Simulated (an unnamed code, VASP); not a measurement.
## As in two plane-wave programs

Wanted: the spread between two codes on one cell, functional and k mesh. The cell is taken from a series of runs on this material, whose earlier steps may have relaxed or scaled it; both programs get it as it stands.

Calculated with the unnamed code; plane waves, with VASP 6.6.1 beside it; single point at PBEsol.

**1. Starting point**

Symmetry: Imma, No. 74, orthorhombic system. Conventional cell: a = 3.802 Å, b = 5.377 Å, c = 3.802 Å, α = 90.00°, β = 90.00°, γ = 90.00°. As has 4 As at 2.40 to 2.72 Å nearest.

**2. VASP: single point, PBEsol**

A single point gives forces, pressure and levels at one fixed geometry, so differences don't come from the geometry; what else differs is listed under the comparison.

Lines of VASP's logs that name or quote its potential files are left out.

File INCAR:

```
SYSTEM = As
PREC = Accurate
ENCUT = 500
EDIFF = 1E-06
NELM = 120
ISMEAR = 1
SIGMA = 0.15
LREAL = .FALSE.
ALGO = Normal
GGA = PS
NBANDS = 11
LORBIT = 11
LWAVE = .FALSE.
LCHARG = .FALSE.
ISIF = 2
LASPH = .TRUE.
GGA_COMPAT = .FALSE.
KPAR = 2
```

File POSCAR:

```
As
1.0
    2.6885784294      2.6885784294      0.0000000000
    2.6885784294      0.0000000000      2.6885784294
    2.6885784294      0.0000000000     -2.6885784294
As
2
Direct
    0.5578608718      0.1921391282      0.6921391282
    0.4421391282      0.8078608718      0.3078608718
```

File KPOINTS:

```
Automatic mesh
0
Gamma
14 14 14
0 0 0
```

The projector-augmented-wave data sets are As (PBE family, release 64).

On the command line:

```sh
$ mpirun -np 2 vasp_std
```

Numbers of over 12 decimals in the logs are rounded to 6 here.

Output:

```text
[banner, memory and clock lines left out]
running    2 mpi-ranks, on    1 nodes
 distrk:  each k-point on    1 cores,    2 groups
 distr:  one band on    1 cores,    1 groups

 POSCAR found type information on POSCAR As
 POSCAR found :  1 types and       2 ions
|                                                                             |
|               ----> ADVICE to this user running VASP <----                  |
|                                                                             |
|     You enforced a specific xc type in the INCAR file but a different       |
|     [... a line on the potential file left out ...]
|     I HOPE YOU KNOW WHAT YOU ARE DOING!                                     |
|                                                                             |

 LDA part: xc-table for (Slater+PW92), standard interpolation
 POSCAR, INCAR and KPOINTS ok, starting setup
 FFT: planning ... GRIDC
 FFT: planning ... GRID_SOFT
 FFT: planning ... GRID
 WAVECAR not read
 entering main loop
       N       E                     dE             d eps       ncg     rms          rms(c)
DAV:   1     0.273350281492E+02    0.27335E+02   -0.42499E+03  9432   0.743E+02
DAV:   2    -0.864177586902E+01   -0.35977E+02   -0.34342E+02 13016   0.117E+02
DAV:   3    -0.100738030653E+02   -0.14320E+01   -0.14204E+01 11554   0.240E+01
DAV:   4    -0.100805982583E+02   -0.67952E-02   -0.67928E-02 10636   0.180E+00
DAV:   5    -0.100806136858E+02   -0.15427E-04   -0.15427E-04 11233   0.910E-02    0.382E+00
DAV:   6    -0.100549959243E+02    0.25618E-01   -0.78052E-03 10434   0.506E-01    0.228E+00
DAV:   7    -0.100416414803E+02    0.13354E-01   -0.15663E-02 10251   0.738E-01    0.705E-02
DAV:   8    -0.100416150041E+02    0.26476E-04   -0.62853E-04 10478   0.163E-01    0.259E-02
DAV:   9    -0.100416247943E+02   -0.97901E-05   -0.33116E-05 11027   0.365E-02    0.134E-02
DAV:  10    -0.100416245552E+02    0.23909E-06   -0.16324E-06  7843   0.782E-03
   1 F= -.10041625E+02 E0= -.10041723E+02  d E =0.294884E-03
```

From OUTCAR (step 2):

```text
ion  position               nearest neighbor table
   1  0.558  0.192  0.692-   2 2.40   2 2.40   2 2.72   2 2.72
   2  0.442  0.808  0.308-   1 2.40   1 2.40   1 2.72   1 2.72

  LATTYP: Found a face centered cubic cell.
 ALAT       =     5.3771568588

 Subroutine GETGRP returns: Found  8 space group operations
 (whereof  4 operations were pure point group operations)

The static configuration has the point symmetry C_2h.
 The point group associated with its full space group is D_2h.

 Found    428 irreducible k-points:

   k-points           NKPTS =    428   k-points in BZ     NKDIM =    428   number of bands    NBANDS=     11

   dimension x,y,z NGX =    28 NGY =   28 NGZ =   28
   dimension x,y,z NGXF=    56 NGYF=   56 NGZF=   56

   ENCUT  =  500.0 eV  36.75 Ry    6.06 a.u.   6.93  6.93  6.93*2*pi/ulx,y,z

   NELECT =      10.0000    total number of electrons

 k-points in reciprocal lattice and weights: Automatic mesh
   0.00000000  0.00000000  0.00000000       0.000
   0.07142857  0.00000000  0.00000000       0.001
   0.00000000 -0.07142857  0.07142857       0.001
   0.14285714  0.00000000  0.00000000       0.001
   0.00000000 -0.14285714  0.14285714       0.001
   0.21428571  0.00000000  0.00000000       0.001
   0.00000000 -0.21428571  0.21428571       0.001
   0.28571429  0.00000000  0.00000000       0.001
   0.00000000 -0.28571429  0.28571429       0.001
[...]
0.21428571  0.50000000  0.42857143       0.003
   0.50000000 -0.21428571  0.28571429       0.001

 average (electrostatic) potential at core
       1 -48.7844       2 -48.7844

 E-fermi :   6.1998

 k-point     1 :       0.0000    0.0000    0.0000
  band No.  band energies     occupation
      1      -9.4059      2.00000
      2       1.4802      2.00000
      3       3.3211      2.00000
      4       4.4132      2.00000
      5       4.5770      2.00000
      6       8.5415     -0.00000
      7       8.6678     -0.00000
      8      10.6622      0.00000
      9      11.7943      0.00000
     10      13.5380      0.00000
    ...

 k-point     2 :       0.0714    0.0000    0.0000
  band No.  band energies     occupation
      1      -9.3124      2.00000
      2       0.8773      2.00000
      3       3.4405      2.00000
      4       4.3426      2.00000
      5       4.7947      2.00000
      6       8.5650     -0.00000
      7       8.6417     -0.00000
      8      10.1941      0.00000
      9      11.7329      0.00000
     10      13.2742      0.00000
    ...

 k-point     3 :       0.0000   -0.0714    0.0714
  band No.  band energies     occupation
      1      -9.3157      2.00000
      2       1.0140      2.00000
      3       3.1668      2.00000
      4       4.1436      2.00000
      5       5.2388      2.00000
      6       8.1445     -0.00000
      7       8.5911     -0.00000
      8      10.7470      0.00000
      9      12.0994      0.00000
     10      12.8341      0.00000
    ...

  Total        2.4522254      2.4522254      0.6751831     -0.4480029      0.0000000      0.0000000
  in kB      101.0817705    101.0817705     27.8313356    -18.4668713      0.0000000      0.0000000
  external PRESSURE =      76.6649589 kB  Pullay stress =       0.0000000 kB

  energy-cutoff  :      500.00
  volume of cell :       38.87
      direct lattice vectors                 reciprocal lattice vectors
     2.688578429  2.688578429  0.000000000     0.000000000  0.371943771  0.000000000
     2.688578429  0.000000000  2.688578429     0.185971886 -0.185971886  0.185971886
     2.688578429  0.000000000 -2.688578429     0.185971886 -0.185971886 -0.185971886

 POSITION                                       TOTAL-FORCE (eV/Angst)
 -----------------------------------------------------------------------------------
      3.87730      1.49985     -1.34429         0.976924     -0.976924      0.000000
      4.18843      1.18873      1.34429        -0.976924      0.976924      0.000000
 -----------------------------------------------------------------------------------
    total drift:                               -0.000000     -0.000000     -0.000000

  FREE ENERGIE OF THE ION-ELECTRON SYSTEM (eV)
  ---------------------------------------------------
  free  energy   TOTEN  =       -10.0416245552 eV

  energy  without entropy=      -10.0419194387  energy(sigma->0) =      -10.04172285

 total charge
# of ion       s       p       d       tot
------------------------------------------
    1        1.296   1.397   0.063   2.757
    2        1.296   1.397   0.063   2.757
--------------------------------------------------
tot          2.593   2.794   0.127   5.513

[... 3 further parts left out ...]
```

The PAW data sets were made with PBE, which is usual practice but a small mismatch for other functionals.

**3. The unnamed code: single point, PBEsol**

The unnamed code runs on its default PAW (the set named soft_2) files.

The same cell, functional, mesh and smearing now go to the unnamed code, which takes its cutoff from its data sets.

File input.yaml:

```yaml
crystal:
  lattice:
    - [2.6885784294, 2.6885784294, 0.0]
    - [2.6885784294, 0.0, 2.6885784294]
    - [2.6885784294, 0.0, -2.6885784294]
  atoms:
    - { symbol: As, position: [0.5578608718, 0.1921391282, 0.6921391282] }
    - { symbol: As, position: [0.4421391282, 0.8078608718, 0.3078608718] }
kpoints:
  mp_grid: { grid: [14, 14, 14] }
hamiltonian:
  xc: pbesol
scf:
  occupations: { method: methfessel_paxton, width: 0.15 }
output:
  forces: true
  stress: true
  eigenvalues: true
```

On the command line:

```sh
$ dft run input.yaml --threads 4 --pin off --max-ram 7168MiB --backend cpu --events-out ev --progress --plain --runs-dir out
```

Output:

```text
Engine: dft, aarch64-unknown-linux-gnu
Pseudopotentials: kind: paw
Pseudopotential: As, paw, valence charge 15, recommended cutoff 420 eV (normal), As.paw
Functional definition: PBEsol
  exchange = pbesol_x
  correlation = pbesol_c
Crystal: 2 atoms, lattice volume = 38.869 Å³
Basis set: ecut = 420 eV, 749 PW (Γ), exchange–correlation on 54×54×54 points (8 copies of the dense FFT grid, shifted against one another)
Bands: 19, of which v1, the nominal top of the filled ones, is band 15 counted from 1 (14 counted from 0)
Symmetry: 8 space group operations
Space group: Imma (ITA 74), of the structure as read, at distance tolerance 3.4e-5 Å
k-points: 428 of 2744
Non-local potential: As, projectors of the file, l = 0: 2, l = 1: 2, l = 2: 3, l = 3: 1
PAW form: soft (Blöchl's): semilocal exchange-correlation on the pseudo side does not see the compensation charge
PAW frozen core: As, regenerated for the run's functional, and the local potential with it (the file was generated under x = pbe(κ = 0.804, μ = 0.219515), c = pbe(β = 0.066725))
PAW one-centre angular grid: As, 590 points (default); XC on 64 Gauss nodes
Initial density: superposition of atomic densities (neutral atoms: chi_scale 0, normalization atom), corrected by the library's trained network
Initial wavefunctions: pseudopotential atomic-orbital guess
Functional: x = pbesol(κ = 0.804, μ = 0.123457), c = pbesol(β = 0.046)
SCF iter   1: F=—  HF=-9625.883089 eV  |F-HF|=—  |Δ(HF+E_count)|=         —  Δρ=2.06e-3  dr2=1.01e-3  ethr=1.77e-3  ⟨swp⟩=5.1  Hψ=37555  notcnv=0
preconditioner: auto → Kerker (q_TF=auto, 2.613 Å⁻¹)  [metal: Δε(μ)=0.028 eV  Ē_g=10.770 eV  σ=0.150 eV  W_gap=0.16  n_scr=14 (ndim 8)  ℏωp=18.8 eV  f_vac=0.000  D(μ)=0.23/eV (n_scr^D=0)]
SCF iter   2: F=—  HF=-9625.882320 eV  |F-HF|=—  |Δ(HF+E_count)|=   7.69e-4  S|Δr|=    0.00e0  Δρ=1.23e-3  dr2=3.86e-4  ethr=3.37e-6  ⟨swp⟩=2.0  Hψ=16418  notcnv=0
SCF iter   3: F=—  HF=-9625.882359 eV  |F-HF|=—  |Δ(HF+E_count)|=   3.87e-5  S|Δr|=    0.00e0  Δρ=5.61e-4  dr2=1.03e-4  ethr=1.29e-6  ⟨swp⟩=1.0  Hψ=8132  notcnv=0
SCF iter   4: F=—  HF=-9625.882368 eV  |F-HF|=—  |Δ(HF+E_count)|=   9.04e-6  S|Δr|=    0.00e0  Δρ=9.72e-5  dr2=3.65e-6  ethr=3.43e-7  ⟨swp⟩=2.0  Hψ=10229  notcnv=0
SCF iter   5: F=—  HF=-9625.882369 eV  |F-HF|=—  |Δ(HF+E_count)|=   1.05e-6  S|Δr|=    0.00e0  Δρ=1.71e-5  dr2=1.05e-7  ethr=1.22e-8  ⟨swp⟩=2.7  Hψ=14630  notcnv=0
SCF iter   6: F=-9625.882369 eV  HF=-9625.882369 eV  |F-HF|=9.31e-9  |Δ(HF+E_count)|=   3.85e-8  S|Δr|=    0.00e0  Δρ=4.91e-6  dr2=6.77e-9  ethr=3.33e-10  ⟨swp⟩=4.6  Hψ=32023  notcnv=0
the search or the solves at the SCF's close seem to have found levels that the self-consistency loop had missed (the run counts 1). By its estimate they hold under 1e-12 electrons; where the run keeps them, the occupations were computed again with them
SCF 1 converged in 6 iterations: F = -9625.882369 eV  dr2 = 6.77e-9
  greatest PAW one-centre occupation: 0.999 electrons in one spin orbital (limit 2), on the As atom at site 1 (counted from 0), in its partial waves of l = 2
SCF converged after 6 iterations
Stability not checked: this state was not tested for a lower state beside it, because cold or Methfessel-Paxton smearing, or corrected tetrahedra, fill the levels in a way that the test cannot read (fill_not_monotonic; see scf.lower_state_search)
Free energy (F): -9625.882369 eV
Harris-Foulkes:  -9625.882369 eV  (|F-HF|=9.31e-9)
Internal energy: -9625.882647 eV  (E = F + TS)
E sigma→0 (E₀):  -9625.882438 eV
Entropy (-TS):   0.000279 eV (0.139 meV/atom)
Fermi energy:    12.046557 eV
--- Per-component energies (eV) ---
  E_band       = -426.499688
  E_kinetic    = 207.969436
  E_local      = -3137.245323  (includes V_loc(G=0)·N_el)
  E_nonlocal   = -1336.474850
  E_hartree    = 1767.970004
  E_xc         = -158.833016
  E_vxc        = -160.309789  (∫ρ·V_xc dr)
  E_paw        = -3585.112804  (= ΣΔE_a)
  E_vpaw       = 463.616280  (= ΣTr[D̂ρ^β])
  E_aug_tail   = 0.000013  (compensation charges beyond the density's cutoff)
  E_ewald      = -3386.088966
  E_core_change = 1.932857  (= ΣΔE_core)
  E_smearing   = 0.000279  (= −TS)
  E_closure    = -0.000000  (closes the sum)
  Σ components = -9625.882369   (vs F -9625.882369, Δ=0.00e0)
--- Forces (eV/Å), atoms counted from 1 ---
  atom   1  As     0.92080364    -0.92080364     0.00000000
  atom   2  As    -0.92080364     0.92080364     0.00000000
  max |Σ_I F_I| component: 0.00e0 eV/Å
--- Stress (GPa, compression-positive) ---
        9.359929      -2.067728       0.000000
       -2.067728       9.359929       0.000000
        0.000000       0.000000       2.448014
  P = ⅓ Tr σ = 7.0560 GPa (70.560 kbar)
--- Band table (eV; the first three rows and the last of 428) ---
  k-point 0: bands = [... 11 lower, 7.2902, 9.1776, 10.2621, 10.4213, 14.3995, 14.5327, 16.5017, 17.6825]
  k-point 1: bands = [... 11 lower, 6.9007, 9.1661, 10.3325, 10.5178, 14.3664, 14.4563, 16.1969, 17.8183]
  k-point 2: bands = [... 11 lower, 5.9957, 9.1375, 10.3482, 10.7721, 14.0463, 14.4308, 15.5094, 18.2471]
  k-point 427: bands = [... 11 lower, 0.9915, 5.7563, 6.1860, 11.4473, 13.2599, 17.3139, 19.0456, 19.6576]
```

It took 5 s on 4 threads of Arm Neoverse V1, shared host; peak memory 0.52 GiB.

The run ends at a pressure of 7.06 GPa, with forces up to 1.3 eV/Å.

**4. Differences**

Known differences besides the PAW data sets themselves: the data sets differ in valence electrons: 30 a cell in the unnamed code, 10 in VASP; the data sets hold 30 valence electrons in the unnamed code (default PAW (the set named soft_2) files) and 10 in VASP; the cutoff is 420 eV in the unnamed code and 500 eV in VASP; the unnamed code makes its cores anew for this functional, VASP keeps those of its PBE data sets. Total energies have different zeros and are not compared.

Compared:

| quantity | unnamed code | VASP | difference |
| --- | --- | --- | --- |
| pressure (GPa) | 7.06 | 7.67 | -0.61 |

Forces (eV/Å; atoms numbered as in POSCAR):

| atom | unnamed code x, y, z | VASP x, y, z |
| --- | --- | --- |
| As1 | 0.921, -0.921, 0.000 | 0.977, -0.977, 0.000 |
| As2 | -0.921, 0.921, 0.000 | -0.977, 0.977, 0.000 |

The forces differ by 46 meV/Å r.m.s., which is 5.7 % of the r.m.s. force of 0.80 eV/Å (both taken over all components).

**5. Further runs**

The difference is large enough to ask for its cause, so further runs change the set-up of one program at a time, as the table lists.

| run | r.m.s. force difference (% of the r.m.s. force) |
| --- | --- |
| as above | 5.7 |
| VASP with the data sets As_d and a cutoff of 600 eV | 0.19 |

**6. The unnamed code: single point, PBEsol**

A single point gives forces, pressure and levels at one fixed geometry, so differences don't come from the geometry; what else differs is listed under the comparison.

The cell is taken from a series of runs on this material, whose earlier steps may have relaxed or scaled it; both programs get it as it stands.

input.yaml, the sections that differ from step 3:

```yaml
crystal:
  lattice:
    - [2.6885784294, 2.6885784294, 0.0]
    - [2.6885784294, 0.0, 2.6885784294]
    - [2.6885784294, 0.0, -2.6885784294]
  atoms:
    - { symbol: As, position: [0.5841612681, 0.1658387319, 0.6658387319] }
    - { symbol: As, position: [0.4158387319, 0.8341612681, 0.3341612681] }
# kpoints, hamiltonian, scf, output: as in step 3
```

Output:

```text
[...]
Crystal: 2 atoms, lattice volume = 38.869 Å³
Basis set: ecut = 420 eV, 749 PW (Γ), exchange–correlation on 54×54×54 points (8 copies of the dense FFT grid, shifted against one another)
Bands: 19, of which v1, the nominal top of the filled ones, is band 15 counted from 1 (14 counted from 0)
Symmetry: 8 space group operations
[...]
k-points: 428 of 2744
[...]
--- Band table (eV; the first three rows and the last of 428) ---
  k-point 0: bands = [... 11 lower, 7.5049, 8.3562, 10.5435, 10.8034, 13.4108, 13.5876, 16.9416, 17.5860]
  k-point 1: bands = [... 11 lower, 7.1409, 8.3380, 10.5838, 10.7934, 13.4896, 13.6095, 16.6782, 17.7155]
  k-point 2: bands = [... 11 lower, 6.2707, 8.2891, 10.6033, 10.7539, 13.3264, 13.9681, 16.0618, 18.1402]
  k-point 427: bands = [... 11 lower, 0.5096, 5.9478, 6.2715, 11.6097, 13.1851, 17.2798, 18.7310, 20.1154]
[key lines of the parts left out:]
SCF converged after 6 iterations
Free energy (F): -9625.420405 eV
Fermi energy:    12.004437 eV
P = ⅓ Tr σ = 13.7317 GPa (137.317 kbar)
```

The job ended after 4 s (4 threads of Arm Neoverse V1, shared host; peak memory 0.52 GiB).

The run ends at a pressure of 13.73 GPa, with forces up to 3.4 eV/Å.

**7. VASP: single point, PBEsol**

The same cell, functional, mesh and smearing now go to VASP, with its own data sets and cutoff.

INCAR is that of step 2.

File POSCAR:

```
As
1.0
    2.6885784294      2.6885784294      0.0000000000
    2.6885784294      0.0000000000      2.6885784294
    2.6885784294      0.0000000000     -2.6885784294
As
2
Direct
    0.5841612681      0.1658387319      0.6658387319
    0.4158387319      0.8341612681      0.3341612681
```

KPOINTS is that of step 2.

On the command line:

```sh
$ mpirun -np 2 vasp_std
```

Output:

```text
[banner, memory and clock lines left out]
running    2 mpi-ranks, on    1 nodes
[...]
[... a notice as in an earlier step ...]

 LDA part: xc-table for (Slater+PW92), standard interpolation
 POSCAR, INCAR and KPOINTS ok, starting setup
[...]
entering main loop
       N       E                     dE             d eps       ncg     rms          rms(c)
DAV:   1     0.282243557581E+02    0.28224E+02   -0.42608E+03  9432   0.743E+02
DAV:   2    -0.817090562052E+01   -0.36395E+02   -0.34824E+02 12910   0.118E+02
DAV:   3    -0.961727519619E+01   -0.14464E+01   -0.14345E+01 11646   0.242E+01
DAV:   4    -0.962413873620E+01   -0.68635E-02   -0.68614E-02 10611   0.183E+00
[...]
DAV:   8    -0.955979110618E+01    0.12412E-03   -0.15173E-03 10448   0.249E-01    0.337E-02
DAV:   9    -0.955980035184E+01   -0.92457E-05   -0.58337E-05 11198   0.480E-02    0.161E-02
DAV:  10    -0.955980042614E+01   -0.74296E-07   -0.19566E-06  9585   0.873E-03
   1 F= -.95598004E+01 E0= -.95599538E+01  d E =0.460255E-03
```

OUTCAR, selected parts (step 7):

```text
  Total        5.0318083      5.0318083      0.5639130      0.7285414      0.0000000      0.0000000
  in kB      207.4132722    207.4132722     23.2447346     30.0307859      0.0000000      0.0000000
  external PRESSURE =     146.0237596 kB  Pullay stress =       0.0000000 kB

 POSITION                                       TOTAL-FORCE (eV/Angst)
 -----------------------------------------------------------------------------------
      3.80659      1.57056     -1.34429         2.452630     -2.452630      0.000000
      4.25914      1.11802      1.34429        -2.452630      2.452630      0.000000
 -----------------------------------------------------------------------------------
    total drift:                                0.000000     -0.000000     -0.000000

  FREE ENERGIE OF THE ION-ELECTRON SYSTEM (eV)
  ---------------------------------------------------
  free  energy   TOTEN  =        -9.5598004261 eV

  energy  without entropy=       -9.5602606813  energy(sigma->0) =       -9.55995384

[... 2 parts as in an earlier step ...]

[... 1 further part left out ...]
[key lines of the parts left out:]
E-fermi :   6.1624
```

The run ends at a pressure of 14.60 GPa, with forces up to 3.5 eV/Å.

**8. Comparison**

Both answers:

| quantity | unnamed code | VASP | difference |
| --- | --- | --- | --- |
| pressure (GPa) | 13.73 | 14.60 | -0.87 |

Forces (eV/Å; atoms numbered as in POSCAR):

| atom | unnamed code x, y, z | VASP x, y, z |
| --- | --- | --- |
| As1 | 2.369, -2.369, 0.000 | 2.453, -2.453, 0.000 |
| As2 | -2.369, 2.369, 0.000 | -2.453, 2.453, 0.000 |

The forces differ by 68 meV/Å r.m.s., which is 3.4 % of the r.m.s. force of 2.00 eV/Å (both taken over all components).

[end of part 1 of 2]

[Lines on the potential files, build, host, timing and source positions are cut from VASP's logs without a mark.]

[Logs are printed without paths, hosts, clocks, repeated set-up lines and the standing remarks that a program may print on its own settings, such as how far it seeks lower states.]

[Hosts, paths, dates, database ids (printed as entryN), source tags and the programs' standing remarks are cut or masked in the printed files.]
